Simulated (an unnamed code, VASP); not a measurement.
# FeGe in two plane-wave programs

Aim: how closely do two programs agree when they are given the same cell, functional and k mesh? The cell is taken from a series of VASP runs on this material, whose earlier steps may have relaxed, scaled or displaced it; both programs get it as it stands.

Main program and level: unnamed code; plane waves, with VASP 6.6.1 beside it; relaxation of cell and atoms at PBEsol, DFT+U and single point at PBEsol, DFT+U.

## (1) The structure

Symmetry: P2_13, No. 198, cubic system. The conventional cell has a = 4.752 Å, b = 4.752 Å, c = 4.752 Å, α = 90.00°, β = 90.00°, γ = 90.00°. Nearest to Fe lie 4 Ge at 2.38 to 2.49 Å. Nearest to Ge lie 4 Fe at 2.38 to 2.49 Å. Farther neighbours are not listed.

## (2) VASP: relaxation of cell and atoms, PBEsol, DFT+U

The relaxed volume is the usual yardstick between codes: its relative difference is about their pressure difference at one cell divided by the bulk modulus.

Lines of VASP's logs that name or quote its potential files are left out.

Input file INCAR:

```
SYSTEM = FeGe
PREC = Accurate
ENCUT = 410
EDIFF = 1E-06
NELM = 100
ISMEAR = 0
SIGMA = 0.05
LREAL = .FALSE.
ALGO = Normal
GGA = PS
NBANDS = 58
ISPIN = 2
MAGMOM = 3 3 3 3 0 0 0 0
LDAU = .TRUE.
LDAUTYPE = 2
LDAUL = 2 -1
LDAUU = 3 0
LDAUJ = 0 0
LDAUPRINT = 1
LASPH = .TRUE.
LMAXMIX = 4
LORBIT = 11
LWAVE = .FALSE.
LCHARG = .FALSE.
KPAR = 4
IBRION = 2
NSW = 60
ISIF = 3
EDIFFG = -0.01
```

Input file POSCAR:

```
FeGe
1.0
    4.7516557603      0.0000000000      0.0000000000
    0.0000000000      4.7516557603      0.0000000000
    0.0000000000      0.0000000000      4.7516557603
Fe Ge
4 4
Direct
    0.1345345994      0.1345345994      0.1345345994
    0.3654654006      0.8654654006      0.6345345994
    0.6345345994      0.3654654006      0.8654654006
    0.8654654006      0.6345345994      0.3654654006
    0.8455337496      0.8455337496      0.8455337496
    0.6544662504      0.1544662504      0.3455337496
    0.3455337496      0.6544662504      0.1544662504
    0.1544662504      0.3455337496      0.6544662504
```

Input file KPOINTS:

```
Automatic mesh
0
Gamma
5 5 5
0 0 0
```

Potentials, in the order of the species: Fe and Ge_d (PBE family, release 64).

The run is started by

```bash
> mpirun -np 4 vasp_std
```

Numbers of over 12 decimals in the logs are rounded to 6 here.

Log:

```text
[banner, memory and clock lines left out]
running    4 mpi-ranks, on    1 nodes
 distrk:  each k-point on    1 cores,    4 groups
 distr:  one band on    1 cores,    1 groups

 POSCAR found type information on POSCAR FeGe
 POSCAR found :  2 types and       8 ions
|                                                                             |
|               ----> ADVICE to this user running VASP <----                  |
|                                                                             |
|     You enforced a specific xc type in the INCAR file but a different       |
|     [... a line on the potential file left out ...]
|     I HOPE YOU KNOW WHAT YOU ARE DOING!                                     |
|                                                                             |

 LDA part: xc-table for (Slater+PW92), standard interpolation
 POSCAR, INCAR and KPOINTS ok, starting setup
 FFT: planning ... GRIDC
 FFT: planning ... GRID_SOFT
 FFT: planning ... GRID
 WAVECAR not read
 entering main loop
       N       E                     dE             d eps       ncg     rms          rms(c)
DAV:   1     0.900745088584E+03    0.90075E+03   -0.30877E+04  2958   0.348E+03
DAV:   2     0.139758402423E+03   -0.76099E+03   -0.72127E+03  2552   0.827E+02
DAV:   3    -0.363231334866E+02   -0.17608E+03   -0.16474E+03  2552   0.242E+02
DAV:   4    -0.505013246597E+02   -0.14178E+02   -0.13826E+02  3058   0.796E+01
DAV:   5    -0.508486221227E+02   -0.34730E+00   -0.34606E+00  2942   0.140E+01    0.262E+01
DAV:   6    -0.526595788955E+02   -0.18110E+01   -0.72208E+01  3136   0.772E+01    0.304E+01
DAV:   7    -0.454956340179E+02    0.71639E+01   -0.23391E+01  2870   0.527E+01    0.860E+00
DAV:   8    -0.457867882447E+02   -0.29115E+00   -0.24467E+00  3158   0.743E+00    0.465E+00
DAV:   9    -0.457711412404E+02    0.15647E-01   -0.29238E-01  3422   0.464E+00    0.157E+00
DAV:  10    -0.457974031292E+02   -0.26262E-01   -0.66469E-02  3010   0.183E+00    0.678E-01
DAV:  11    -0.458168256625E+02   -0.19423E-01   -0.18985E-02  3044   0.966E-01    0.422E-01
DAV:  12    -0.458261698803E+02   -0.93442E-02   -0.79507E-03  2968   0.446E-01    0.265E-01
DAV:  13    -0.458298359592E+02   -0.36661E-02   -0.54825E-03  3268   0.372E-01    0.128E-01
DAV:  14    -0.458300389865E+02   -0.20303E-03   -0.13746E-03  2764   0.247E-01    0.575E-02
DAV:  15    -0.458300635906E+02   -0.24604E-04   -0.66332E-05  2664   0.538E-02    0.249E-02
DAV:  16    -0.458300667552E+02   -0.31645E-05   -0.18316E-05  2910   0.252E-02    0.967E-03
DAV:  17    -0.458300675570E+02   -0.80181E-06   -0.53263E-06  1974   0.158E-02
   1 F= -.45830068E+02 E0= -.45827921E+02  d E =-.458301E+02  mag=     9.3147
 curvature:   0.00 expect dE= 0.000E+00 dE for cont linesearch  0.000E+00
 trial: gam= 0.00000 g(F)=  0.224E-04 g(S)=  0.477E-04 ort = 0.000E+00 (trialstep = 0.100E+01)
 search vector abs. value=  0.701E-04
 reached required accuracy - stopping structural energy minimisation
```

Hardware: 4 MPI ranks of Intel Xeon Platinum 8375C at 2.90GHz (Ice Lake), shared host.

From OUTCAR (step 2):

```text
ion  position               nearest neighbor table
   1  0.135  0.135  0.135-   5 2.38   6 2.49   7 2.49   8 2.49   7 2.67   8 2.67   6 2.67   2 2.91
                             3 2.91   2 2.91   3 2.91   4 2.91   4 2.91
   2  0.365  0.865  0.635-   6 2.38   5 2.49   7 2.49   8 2.49   7 2.67   8 2.67   5 2.67   1 2.91
                             1 2.91   4 2.91   4 2.91   3 2.91   3 2.91
   3  0.635  0.365  0.865-   7 2.38   6 2.49   5 2.49   8 2.49   8 2.67   6 2.67   5 2.67   4 2.91
                             1 2.91   4 2.91   1 2.91   2 2.91   2 2.91
   4  0.865  0.635  0.365-   8 2.38   6 2.49   7 2.49   5 2.49   6 2.67   5 2.67   7 2.67   3 2.91
                             2 2.91   2 2.91   3 2.91   1 2.91   1 2.91
   5  0.846  0.846  0.846-   1 2.38   2 2.49   3 2.49   4 2.49   3 2.67   4 2.67   2 2.67
   6  0.654  0.154  0.346-   2 2.38   1 2.49   3 2.49   4 2.49   3 2.67   4 2.67   1 2.67
   7  0.346  0.654  0.154-   3 2.38   2 2.49   1 2.49   4 2.49   4 2.67   2 2.67   1 2.67
   8  0.154  0.346  0.654-   4 2.38   2 2.49   3 2.49   1 2.49   2 2.67   1 2.67   3 2.67

  LATTYP: Found a simple cubic cell.
 ALAT       =     4.7516557603

 Subroutine GETGRP returns: Found 12 space group operations
 (whereof  3 operations were pure point group operations)

The static configuration has the point symmetry C_3 .
 The point group associated with its full space group is T   .

 Found     11 irreducible k-points:

   k-points           NKPTS =     11   k-points in BZ     NKDIM =     11   number of bands    NBANDS=     58

   dimension x,y,z NGX =    32 NGY =   32 NGZ =   32
   dimension x,y,z NGXF=    64 NGYF=   64 NGZF=   64

   ENCUT  =  410.0 eV  30.13 Ry    5.49 a.u.   7.85  7.85  7.85*2*pi/ulx,y,z

   NELECT =      88.0000    total number of electrons

 k-points in reciprocal lattice and weights: Automatic mesh
   0.00000000  0.00000000  0.00000000       0.008
   0.20000000  0.00000000  0.00000000       0.048
   0.40000000  0.00000000  0.00000000       0.048
   0.20000000  0.20000000  0.00000000       0.096
   0.40000000  0.20000000  0.00000000       0.096
  -0.20000000  0.40000000  0.00000000       0.096
   0.40000000  0.40000000  0.00000000       0.096
   0.20000000  0.20000000  0.20000000       0.064
   0.40000000  0.20000000  0.20000000       0.192
   0.40000000  0.40000000  0.20000000       0.192
   0.40000000  0.40000000  0.40000000       0.064

atom =   1  type =  1  l = 2

 onsite density matrix

spin component  1

  0.8960 -0.0137 -0.0030 -0.0137 -0.0024
 -0.0137  0.8960  0.0036 -0.0137 -0.0014
 -0.0030  0.0036  0.9052 -0.0006  0.0000
 -0.0137 -0.0137 -0.0006  0.8960  0.0038
 -0.0024 -0.0014  0.0000  0.0038  0.9052

spin component  2

  0.5014  0.0576  0.0079  0.0576  0.0281
  0.0576  0.5014 -0.0283  0.0576 -0.0072
  0.0079 -0.0283  0.1979  0.0204 -0.0000
  0.0576  0.0576  0.0204  0.5014 -0.0209
  0.0281 -0.0072 -0.0000 -0.0209  0.1979

 occupancies and eigenvectors

  o =  0.1928  v =  0.0000  0.0000  0.0000  0.0000  0.0000 -0.0748  0.1133  0.8985 -0.0385  0.4156      0.0000  0.0000  0.0000  0.0000  0.0000  0.0000  0.0000  0.0000  0.0000  0.0000
  o =  0.1928  v =  0.0000  0.0000  0.0000  0.0000  0.0000 -0.0876 -0.0210 -0.4156  0.1086  0.8985      0.0000  0.0000  0.0000  0.0000  0.0000  0.0000  0.0000  0.0000  0.0000  0.0000
  o =  0.4490  v =  0.0000  0.0000  0.0000  0.0000  0.0000  0.1217 -0.7529  0.1400  0.6312 -0.0172      0.0000  0.0000  0.0000  0.0000  0.0000  0.0000  0.0000  0.0000  0.0000  0.0000
  o =  0.4490  v =  0.0000  0.0000  0.0000  0.0000  0.0000  0.7991 -0.2942  0.0172 -0.5049  0.1400      0.0000  0.0000  0.0000  0.0000  0.0000  0.0000  0.0000  0.0000  0.0000  0.0000
  o =  0.6166  v =  0.0000  0.0000  0.0000  0.0000  0.0000 -0.5774 -0.5774 -0.0000 -0.5774  0.0000      0.0000  0.0000  0.0000  0.0000  0.0000  0.0000  0.0000  0.0000  0.0000  0.0000
  o =  0.8686  v = -0.5774 -0.5774 -0.0000 -0.5774  0.0000  0.0000  0.0000  0.0000  0.0000  0.0000      0.0000  0.0000  0.0000  0.0000  0.0000  0.0000  0.0000  0.0000  0.0000  0.0000
  o =  0.9022  v =  0.0390  0.3555 -0.4703 -0.3945  0.7038  0.0000  0.0000  0.0000  0.0000  0.0000      0.0000  0.0000  0.0000  0.0000  0.0000  0.0000  0.0000  0.0000  0.0000  0.0000
  o =  0.9022  v = -0.4330  0.2503 -0.7038  0.1828 -0.4703  0.0000  0.0000  0.0000  0.0000  0.0000      0.0000  0.0000  0.0000  0.0000  0.0000  0.0000  0.0000  0.0000  0.0000  0.0000
  o =  0.9126  v =  0.1686  0.4962  0.2232 -0.6647 -0.4835  0.0000  0.0000  0.0000  0.0000  0.0000      0.0000  0.0000  0.0000  0.0000  0.0000  0.0000  0.0000  0.0000  0.0000  0.0000
  o =  0.9126  v =  0.6702 -0.4811 -0.4835 -0.1891 -0.2232  0.0000  0.0000  0.0000  0.0000  0.0000      0.0000  0.0000  0.0000  0.0000  0.0000  0.0000  0.0000  0.0000  0.0000  0.0000

atom =   2  type =  1  l = 2

 onsite density matrix

spin component  1

  0.8960  0.0137 -0.0030  0.0137 -0.0024
  0.0137  0.8960 -0.0036 -0.0137  0.0014
 -0.0030 -0.0036  0.9052  0.0006  0.0000
[...]
o =  0.4490  v =  0.0000  0.0000  0.0000  0.0000  0.0000 -0.6252 -0.1311 -0.0566 -0.7563  0.1292      0.0000  0.0000  0.0000  0.0000  0.0000  0.0000  0.0000  0.0000  0.0000  0.0000
  o =  0.6166  v =  0.0000  0.0000  0.0000  0.0000  0.0000 -0.5774 -0.5774 -0.0000  0.5774 -0.0000      0.0000  0.0000  0.0000  0.0000  0.0000  0.0000  0.0000  0.0000  0.0000  0.0000
  o =  0.8686  v =  0.5774  0.5774 -0.0000 -0.5774 -0.0000  0.0000  0.0000  0.0000  0.0000  0.0000      0.0000  0.0000  0.0000  0.0000  0.0000  0.0000  0.0000  0.0000  0.0000  0.0000
  o =  0.9022  v =  0.2735 -0.4294 -0.8276 -0.1559  0.1777  0.0000  0.0000  0.0000  0.0000  0.0000      0.0000  0.0000  0.0000  0.0000  0.0000  0.0000  0.0000  0.0000  0.0000  0.0000
  o =  0.9022  v =  0.3380  0.0679 -0.1777  0.4059 -0.8276  0.0000  0.0000  0.0000  0.0000  0.0000      0.0000  0.0000  0.0000  0.0000  0.0000  0.0000  0.0000  0.0000  0.0000  0.0000
  o =  0.9126  v = -0.4536  0.6784 -0.5243  0.2247  0.0932  0.0000  0.0000  0.0000  0.0000  0.0000      0.0000  0.0000  0.0000  0.0000  0.0000  0.0000  0.0000  0.0000  0.0000  0.0000
  o =  0.9126  v = -0.5214 -0.1322 -0.0932 -0.6536 -0.5243  0.0000  0.0000  0.0000  0.0000  0.0000      0.0000  0.0000  0.0000  0.0000  0.0000  0.0000  0.0000  0.0000  0.0000  0.0000

 average (electrostatic) potential at core
       1 -41.4442       2 -41.4442       3 -41.4442       4 -41.4442       5 -71.1972
       6 -71.1972       7 -71.1972       8 -71.1972

 E-fermi :   7.8048

 spin component 1
 k-point     1 :       0.0000    0.0000    0.0000
  band No.  band energies     occupation
    ...
     43       5.0863      1.00000
     44       5.0863      1.00000
     45       5.3352      1.00000
     46       5.3352      1.00000
     47       5.3352      1.00000
     48       8.3871      0.00000
     49       8.3871      0.00000
     50       8.3871      0.00000
     51       9.4682      0.00000
     52       9.4682      0.00000
    ...

 k-point     2 :       0.2000    0.0000    0.0000
  band No.  band energies     occupation
    ...
     45       5.2813      1.00000
     46       5.3687      1.00000
     47       6.7688      1.00000
     48       7.3465      1.00000
     49       7.8004      0.54895
     50       8.2531      0.00000
     51       8.3886      0.00000
     52       9.9130      0.00000
     53      10.5168      0.00000
     54      10.5553      0.00000
    ...

 k-point     3 :       0.4000    0.0000    0.0000
  band No.  band energies     occupation
    ...
     46       5.4144      1.00000
     47       6.8477      1.00000
     48       7.1588      1.00000
     49       7.2682      1.00000
     50       7.3305      1.00000
     51       9.3530      0.00000
     52      10.5836      0.00000
     53      11.0695      0.00000
     54      11.1043      0.00000
     55      11.3255      0.00000
    ...

 k-point     4 :       0.2000    0.2000    0.0000
  band No.  band energies     occupation
    ...
     45       5.3341      1.00000
     46       5.8995      1.00000
     47       6.5656      1.00000
     48       7.2780      1.00000
     49       7.5381      1.00000
     50       8.4310      0.00000
     51       8.6233      0.00000
     52       9.1943      0.00000
     53      10.5026      0.00000
     54      10.8291      0.00000
    ...

 k-point     5 :       0.4000    0.2000    0.0000
  band No.  band energies     occupation
    ...
     44       5.0197      1.00000
     45       5.2454      1.00000
     46       5.3724      1.00000
     47       6.7512      1.00000
     48       6.8699      1.00000
     49       8.0097      0.00000
     50       8.4667      0.00000
     51       8.6386      0.00000
     52       9.6058      0.00000
     53      10.3640      0.00000
    ...

 k-point     6 :      -0.2000    0.4000    0.0000
  band No.  band energies     occupation
    ...
     45       5.2687      1.00000
     46       5.4222      1.00000
     47       6.8041      1.00000
     48       7.1775      1.00000
     49       7.6566      0.99999
     50       8.4038      0.00000
     51       9.1947      0.00000
     52       9.3233      0.00000
     53      10.0171      0.00000
     54      10.3416      0.00000
    ...

  Total       -0.0513733     -0.0513733     -0.0513733      0.0000000      0.0000000      0.0000000
  in kB       -0.7672074     -0.7672074     -0.7672074      0.0000000      0.0000000      0.0000000
  external PRESSURE =      -0.7672074 kB  Pullay stress =       0.0000000 kB

  energy-cutoff  :      410.00
  volume of cell :      107.28
      direct lattice vectors                 reciprocal lattice vectors
     4.751655760  0.000000000  0.000000000     0.210452956  0.000000000  0.000000000
     0.000000000  4.751655760  0.000000000     0.000000000  0.210452956  0.000000000
     0.000000000  0.000000000  4.751655760     0.000000000  0.000000000  0.210452956

 POSITION                                       TOTAL-FORCE (eV/Angst)
 -----------------------------------------------------------------------------------
      0.63926      0.63926      0.63926         0.004061      0.004061      0.004061
      1.73657      4.11239      3.01509        -0.004061     -0.004061      0.004061
      3.01509      1.73657      4.11239         0.004061     -0.004061     -0.004061
      4.11239      3.01509      1.73657        -0.004061      0.004061     -0.004061
      4.01769      4.01769      4.01769        -0.004709     -0.004709     -0.004709
      3.10980      0.73397      1.64186         0.004709      0.004709     -0.004709
      1.64186      3.10980      0.73397        -0.004709      0.004709      0.004709
      0.73397      1.64186      3.10980         0.004709     -0.004709      0.004709
 -----------------------------------------------------------------------------------
    total drift:                               -0.000001     -0.000002     -0.000000

  FREE ENERGIE OF THE ION-ELECTRON SYSTEM (eV)
  ---------------------------------------------------
  free  energy   TOTEN  =       -45.8300675570 eV

  energy  without entropy=      -45.8257748801  energy(sigma->0) =      -45.82792122

 reached required accuracy - stopping structural energy minimisation

 total charge
# of ion       s       p       d       tot
------------------------------------------
    1        0.377   0.478   6.369   7.224
    2        0.377   0.478   6.369   7.224
    3        0.377   0.478   6.369   7.224
    4        0.377   0.478   6.369   7.224
    5        1.150   1.214  10.087  12.451
    6        1.150   1.214  10.087  12.451
    7        1.150   1.214  10.087  12.451
    8        1.150   1.214  10.087  12.451
--------------------------------------------------
tot          6.110   6.769  65.823  78.702

 magnetization (x)
# of ion       s       p       d       tot
------------------------------------------
    1        0.003  -0.015   2.598   2.586
    2        0.003  -0.015   2.598   2.586
    3        0.003  -0.015   2.598   2.586
    4        0.003  -0.015   2.598   2.586
    5        0.009  -0.129  -0.014  -0.134
    6        0.009  -0.129  -0.014  -0.134
    7        0.009  -0.129  -0.014  -0.134
    8        0.009  -0.129  -0.014  -0.134
--------------------------------------------------
tot          0.049  -0.575  10.334   9.809

[... 6 further parts left out ...]
```

CONTCAR:

```
FeGe
   1.00000000000000
     4.7516557603000003    0.0000000000000000    0.0000000000000000
     0.0000000000000000    4.7516557603000003    0.0000000000000000
     0.0000000000000000    0.0000000000000000    4.7516557603000003
  Fe              Ge
     4     4
Direct
     0.1345345993999985    0.1345345993999985    0.1345345993999985
     0.3654654006000015    0.8654654006000015    0.6345345993999985
     0.6345345993999985    0.3654654006000015    0.8654654006000015
     0.8654654006000015    0.6345345993999985    0.3654654006000015
     0.8455337496000013    0.8455337496000013    0.8455337496000013
     0.6544662503999987    0.1544662503999987    0.3455337496000013
     0.3455337496000013    0.6544662503999987    0.1544662503999987
     0.1544662503999987    0.3455337496000013    0.6544662503999987
```

A U on the itinerant d states of such a compound is hard to justify; it moves the bands at the Fermi level and favours large moments. The run keeps the 12 symmetry operations of its start, so it cannot find a distortion of lower symmetry.

[end of part 1 of 3]

[Lines on the potential files, build, host, timing and source positions are cut from VASP's logs without a mark.]

[Logs are printed without paths, hosts, clocks, repeated set-up lines and the standing remarks that a program may print on its own settings, such as how far it seeks lower states.]

[Hosts, paths, dates, database ids (printed as entryN), source tags and the programs' standing remarks are cut or masked in the printed files.]
